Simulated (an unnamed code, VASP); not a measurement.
**Al (Aluminum): VASP beside the unnamed code**

Wanted: the spread between two codes on one cell, functional and k mesh. The cell is taken from a series of runs on this material, whose earlier steps may have relaxed, scaled, displaced or heated it; both programs get it as it stands.

Method: plane waves, with VASP 6.6.1 beside it; LDA, in the unnamed code.

## 1. Starting point

Symmetry: Fm-3m, No. 225, cubic system. Conventional cell: a = 4.050 Å, b = 4.050 Å, c = 4.050 Å, α = 90.00°, β = 90.00°, γ = 90.00°. Nearest to Al lie 12 Al at 2.86 Å.

As a file:

```cif
data_structure
_symmetry_space_group_name_H-M 'P 1'
_symmetry_Int_Tables_number 1
_cell_length_a 2.8635
_cell_length_b 2.8635
_cell_length_c 2.8635
_cell_angle_alpha 60.000
_cell_angle_beta 60.000
_cell_angle_gamma 60.000
_cell_volume 16.60
loop_
_atom_site_label
_atom_site_type_symbol
_atom_site_fract_x
_atom_site_fract_y
_atom_site_fract_z
_atom_site_occupancy
Al1 Al 0.00000 0.00000 0.00000 1
```

## 2. VASP: elastic constants, LDA

Elastic constants are differences of stresses under small strains, so they test the stress and the mesh.

Lines of VASP's logs that name or quote its potential files are left out.

INCAR reads:

```
SYSTEM = Al
PREC = Accurate
ENCUT = 500
EDIFF = 1E-08
NELM = 120
ISMEAR = 1
SIGMA = 0.25
LREAL = .FALSE.
ALGO = Normal
GGA = CA
NBANDS = 7
LORBIT = 11
LWAVE = .FALSE.
LCHARG = .FALSE.
ISIF = 3
IBRION = 6
NFREE = 2
POTIM = 0.015
NSW = 1
LASPH = .TRUE.
GGA_COMPAT = .FALSE.
KPAR = 2
```

POSCAR reads:

```
Al
1.0
    0.0000000000      2.0248050000      2.0248050000
    2.0248050000      0.0000000000      2.0248050000
    2.0248050000      2.0248050000      0.0000000000
Al
1
Direct
    0.0000000000      0.0000000000      0.0000000000
```

KPOINTS reads:

```
Automatic mesh
0
Gamma
42 42 42
0 0 0
```

PAW data sets: Al (LDA family, release 64).

Run with:

```sh
> mpirun -np 2 vasp_std
```

Numbers of over 12 decimals in the logs are rounded to 6 here.

Log:

```text
[banner, memory and clock lines left out]
running    2 mpi-ranks, on    1 nodes
 distrk:  each k-point on    1 cores,    2 groups
 distr:  one band on    1 cores,    1 groups

 POSCAR found type information on POSCAR Al
 POSCAR found :  1 types and       1 ions
 LDA part: xc-table for (Slater(with rela. corr.)+CA(PZ))
 , standard interpolation
 POSCAR, INCAR and KPOINTS ok, starting setup
 FFT: planning ... GRIDC
 FFT: planning ... GRID_SOFT
 FFT: planning ... GRID
 WAVECAR not read
 entering main loop
       N       E                     dE             d eps       ncg     rms          rms(c)
DAV:   1    -0.263856477133E+01   -0.26386E+01   -0.86594E+02 27251   0.228E+02
DAV:   2    -0.420137414076E+01   -0.15628E+01   -0.14854E+01 35693   0.214E+01
DAV:   3    -0.421116614189E+01   -0.97920E-02   -0.97853E-02 36113   0.187E+00
DAV:   4    -0.421117973857E+01   -0.13597E-04   -0.13596E-04 40264   0.647E-02
DAV:   5    -0.421117974689E+01   -0.83223E-08   -0.82630E-08 36351   0.109E-03    0.135E+00
DAV:   6    -0.419367401735E+01    0.17506E-01   -0.27138E-03 34545   0.235E-01    0.760E-01
DAV:   7    -0.418239945242E+01    0.11275E-01   -0.67582E-03 32865   0.364E-01    0.158E-01
DAV:   8    -0.418237606911E+01    0.23383E-04   -0.21922E-05 41188   0.352E-02    0.140E-02
DAV:   9    -0.418237587992E+01    0.18918E-06   -0.13175E-07 36169   0.182E-03    0.899E-04
DAV:  10    -0.418237585897E+01    0.20951E-07   -0.44371E-09 41321   0.440E-04    0.207E-04
DAV:  11    -0.418237585909E+01   -0.11394E-09   -0.12230E-10 23828   0.725E-05
   1 F= -.41823759E+01 E0= -.41823486E+01  d E =-.816634E-04
[... from here on, the cycles between the ionic steps are left out ...]
   2 F= -.41756110E+01 E0= -.41756168E+01  d E =0.173460E-04
   3 F= -.41869000E+01 E0= -.41868706E+01  d E =-.882029E-04
   4 F= -.41756110E+01 E0= -.41756168E+01  d E =0.173465E-04
   5 F= -.41869001E+01 E0= -.41868706E+01  d E =-.882028E-04
   6 F= -.41756110E+01 E0= -.41756168E+01  d E =0.173465E-04
   7 F= -.41869000E+01 E0= -.41868706E+01  d E =-.882029E-04
   8 F= -.41820537E+01 E0= -.41820345E+01  d E =-.576211E-04
   9 F= -.41820537E+01 E0= -.41820345E+01  d E =-.576204E-04
  10 F= -.41820537E+01 E0= -.41820345E+01  d E =-.576217E-04
  11 F= -.41820538E+01 E0= -.41820345E+01  d E =-.576202E-04
  12 F= -.41820538E+01 E0= -.41820345E+01  d E =-.576206E-04
  13 F= -.41820538E+01 E0= -.41820345E+01  d E =-.576202E-04
  14 F= -.41823758E+01 E0= -.41823485E+01  d E =-.816645E-04
 Finite differences progress:
  Degree of freedom:   7/  7
  Displacement:        1/  2
  Total:              13/ 14
 bond charge predicted
       N       E                     dE             d eps       ncg     rms          rms(c)
DAV:   1    -0.418237546994E+01    0.27604E-06   -0.55744E-02 27783   0.146E+00    0.469E-02
DAV:   2    -0.418239193256E+01   -0.16463E-04   -0.38790E-04 40530   0.132E-01    0.296E-02
DAV:   3    -0.418237571133E+01    0.16221E-04   -0.31352E-05 31682   0.207E-02    0.116E-03
DAV:   4    -0.418237574564E+01   -0.34313E-07   -0.43243E-07 36610   0.448E-03    0.693E-04
DAV:   5    -0.418237575596E+01   -0.10314E-07   -0.24857E-08 39452   0.612E-04    0.219E-05
DAV:   6    -0.418237575592E+01    0.30767E-10   -0.24314E-10 25578   0.107E-04
  15 F= -.41823758E+01 E0= -.41823485E+01  d E =-.816645E-04
 Finite differences progress:
  Degree of freedom:   7/  7
  Displacement:        2/  2
  Total:              14/ 14
```

Parts of OUTCAR (step 2):

```text
ion  position               nearest neighbor table
   1  0.000  0.000  0.000-

  LATTYP: Found a face centered cubic cell.
 ALAT       =     4.0496100000

 Subroutine GETGRP returns: Found 48 space group operations
 (whereof 48 operations were pure point group operations)

The static configuration has the point symmetry O_h .

 Found   1903 irreducible k-points:

   k-points           NKPTS =   1903   k-points in BZ     NKDIM =   1903   number of bands    NBANDS=      7

   dimension x,y,z NGX =    24 NGY =   24 NGZ =   24
   dimension x,y,z NGXF=    48 NGYF=   48 NGZF=   48

   ENCUT  =  500.0 eV  36.75 Ry    6.06 a.u.   5.22  5.22  5.22*2*pi/ulx,y,z

   NELECT =       3.0000    total number of electrons

 k-points in reciprocal lattice and weights: Automatic mesh
   0.00000000  0.00000000  0.00000000       0.000
   0.02380952  0.00000000  0.00000000       0.000
   0.04761905  0.00000000  0.00000000       0.000
   0.07142857  0.00000000  0.00000000       0.000
   0.09523810  0.00000000  0.00000000       0.000
   0.11904762  0.00000000  0.00000000       0.000
   0.14285714  0.00000000  0.00000000       0.000
   0.16666667  0.00000000  0.00000000       0.000
   0.19047619  0.00000000  0.00000000       0.000
[...]
-0.26190476  0.47619048  0.23809524       0.000
  -0.26190476  0.50000000  0.23809524       0.000

 average (electrostatic) potential at core
       1 -70.9676

 E-fermi :   7.7291

 k-point     1 :       0.0000    0.0000    0.0000
  band No.  band energies     occupation
      1      -3.3306      2.00000
      2      20.2643      0.00000
      3      20.2643      0.00000
      4      20.2643      0.00000
      5      21.5364      0.00000
      6      21.5364      0.00000
    ...

 k-point     2 :       0.0238    0.0000    0.0000
  band No.  band energies     occupation
      1      -3.3153      2.00000
      2      19.8399      0.00000
      3      20.1835      0.00000
      4      20.1835      0.00000
      5      21.6406      0.00000
      6      21.6406      0.00000
    ...

 k-point     3 :       0.0476    0.0000    0.0000
  band No.  band energies     occupation
      1      -3.2693      2.00000
      2      19.0264      0.00000
      3      19.9941      0.00000
      4      19.9941      0.00000
      5      21.8995      0.00000
      6      21.8995      0.00000
    ...

  Total       -0.3800041     -0.3800041     -0.3800041      0.0000000      0.0000000      0.0000000
  in kB      -36.6707058    -36.6707058    -36.6707058      0.0000000      0.0000000      0.0000000
  external PRESSURE =     -36.6707058 kB  Pullay stress =       0.0000000 kB

  energy-cutoff  :      500.00
  volume of cell :       16.60
      direct lattice vectors                 reciprocal lattice vectors
     0.000000000  2.024805000  2.024805000    -0.246937359  0.246937359  0.246937359
     2.024805000  0.000000000  2.024805000     0.246937359 -0.246937359  0.246937359
     2.024805000  2.024805000  0.000000000     0.246937359  0.246937359 -0.246937359

 POSITION                                       TOTAL-FORCE (eV/Angst)
 -----------------------------------------------------------------------------------
     -0.01500      0.00000      0.00000        -0.000000     -0.000000     -0.000000
 -----------------------------------------------------------------------------------
    total drift:                                0.000009      0.000000      0.000000

  FREE ENERGIE OF THE ION-ELECTRON SYSTEM (eV)
  ---------------------------------------------------
  free  energy   TOTEN  =        -4.1823757559 eV

  energy  without entropy=       -4.1822940915  energy(sigma->0) =       -4.18234853

  SYMMETRIZED ELASTIC MODULI (kBar)
 Direction    XX          YY          ZZ          XY          YZ          ZX
 --------------------------------------------------------------------------------
 XX        1000.0403    556.4263    556.4263      0.0000     -0.0000      0.0000
 YY         556.4263   1000.0403    556.4263      0.0000      0.0000      0.0000
 ZZ         556.4263    556.4263   1000.0403      0.0000      0.0000      0.0000
 XY           0.0000      0.0000      0.0000    276.1011      0.0000     -0.0000
 YZ          -0.0000      0.0000      0.0000      0.0000    276.1011      0.0000
 ZX           0.0000      0.0000      0.0000     -0.0000      0.0000    276.1011
 --------------------------------------------------------------------------------

 Eigenvectors and eigenvalues of the dynamical matrix
 ----------------------------------------------------

   1 f/i=    0.000000 THz     0.000000 2PiTHz    0.000000 cm-1     0.000000 meV
             X         Y         Z           dx          dy          dz
      0.000000  0.000000  0.000000     1.000000    0.000000    0.000000

   2 f/i=    0.000000 THz     0.000000 2PiTHz    0.000000 cm-1     0.000000 meV
             X         Y         Z           dx          dy          dz
      0.000000  0.000000  0.000000     0.000000    1.000000    0.000000

   3 f/i=    0.000000 THz     0.000000 2PiTHz    0.000000 cm-1     0.000000 meV
             X         Y         Z           dx          dy          dz
      0.000000  0.000000  0.000000     0.000000    0.000000    1.000000

 ELASTIC MODULI CONTR FROM IONIC RELAXATION (kBar)
 Direction    XX          YY          ZZ          XY          YZ          ZX
 --------------------------------------------------------------------------------
 XX           0.0000      0.0000      0.0000      0.0000      0.0000      0.0000
 YY           0.0000      0.0000      0.0000      0.0000      0.0000      0.0000
 ZZ           0.0000      0.0000      0.0000      0.0000      0.0000      0.0000
 XY           0.0000      0.0000      0.0000      0.0000      0.0000      0.0000
 YZ           0.0000      0.0000      0.0000      0.0000      0.0000      0.0000
 ZX           0.0000      0.0000      0.0000      0.0000      0.0000      0.0000
 --------------------------------------------------------------------------------

 TOTAL ELASTIC MODULI (kBar)
 Direction    XX          YY          ZZ          XY          YZ          ZX
 --------------------------------------------------------------------------------
 XX        1000.0403    556.4263    556.4263      0.0000     -0.0000      0.0000
 YY         556.4263   1000.0403    556.4263      0.0000      0.0000      0.0000
 ZZ         556.4263    556.4263   1000.0403      0.0000      0.0000      0.0000
 XY           0.0000      0.0000      0.0000    276.1011      0.0000     -0.0000
 YZ          -0.0000      0.0000      0.0000      0.0000    276.1011      0.0000
 ZX           0.0000      0.0000      0.0000     -0.0000      0.0000    276.1011
 --------------------------------------------------------------------------------

 total charge
# of ion       s       p       d       tot
------------------------------------------
    1        0.443   0.343   0.000   0.785

[... 3 further parts left out ...]
```

CONTCAR:

```
Al
   1.00000000000000
     0.0000000000000000    2.0248050000000002    2.0248050000000002
     2.0248050000000002    0.0000000000000000    2.0248050000000002
     2.0248050000000002    2.0248050000000002    0.0000000000000000
  Al
     1
Direct
     0.0037040603910006   -0.0037040603910006   -0.0037040603910006
```

Levels, forces or a CONTCAR printed for this step are those of its last displaced cell, not of the structure at rest.

(Continued in part 2 of 2.)

[Lines on the potential files, build, host, timing and source positions are cut from VASP's logs without a mark.]

[Logs are printed without paths, hosts, clocks, repeated set-up lines and the standing remarks that a program may print on its own settings, such as how far it seeks lower states.]

[Hosts, paths, dates, database ids (printed as entryN), source tags and the programs' standing remarks are cut or masked in the printed files.]

[VASP runs that did not converge can be left out without a line of their own.]
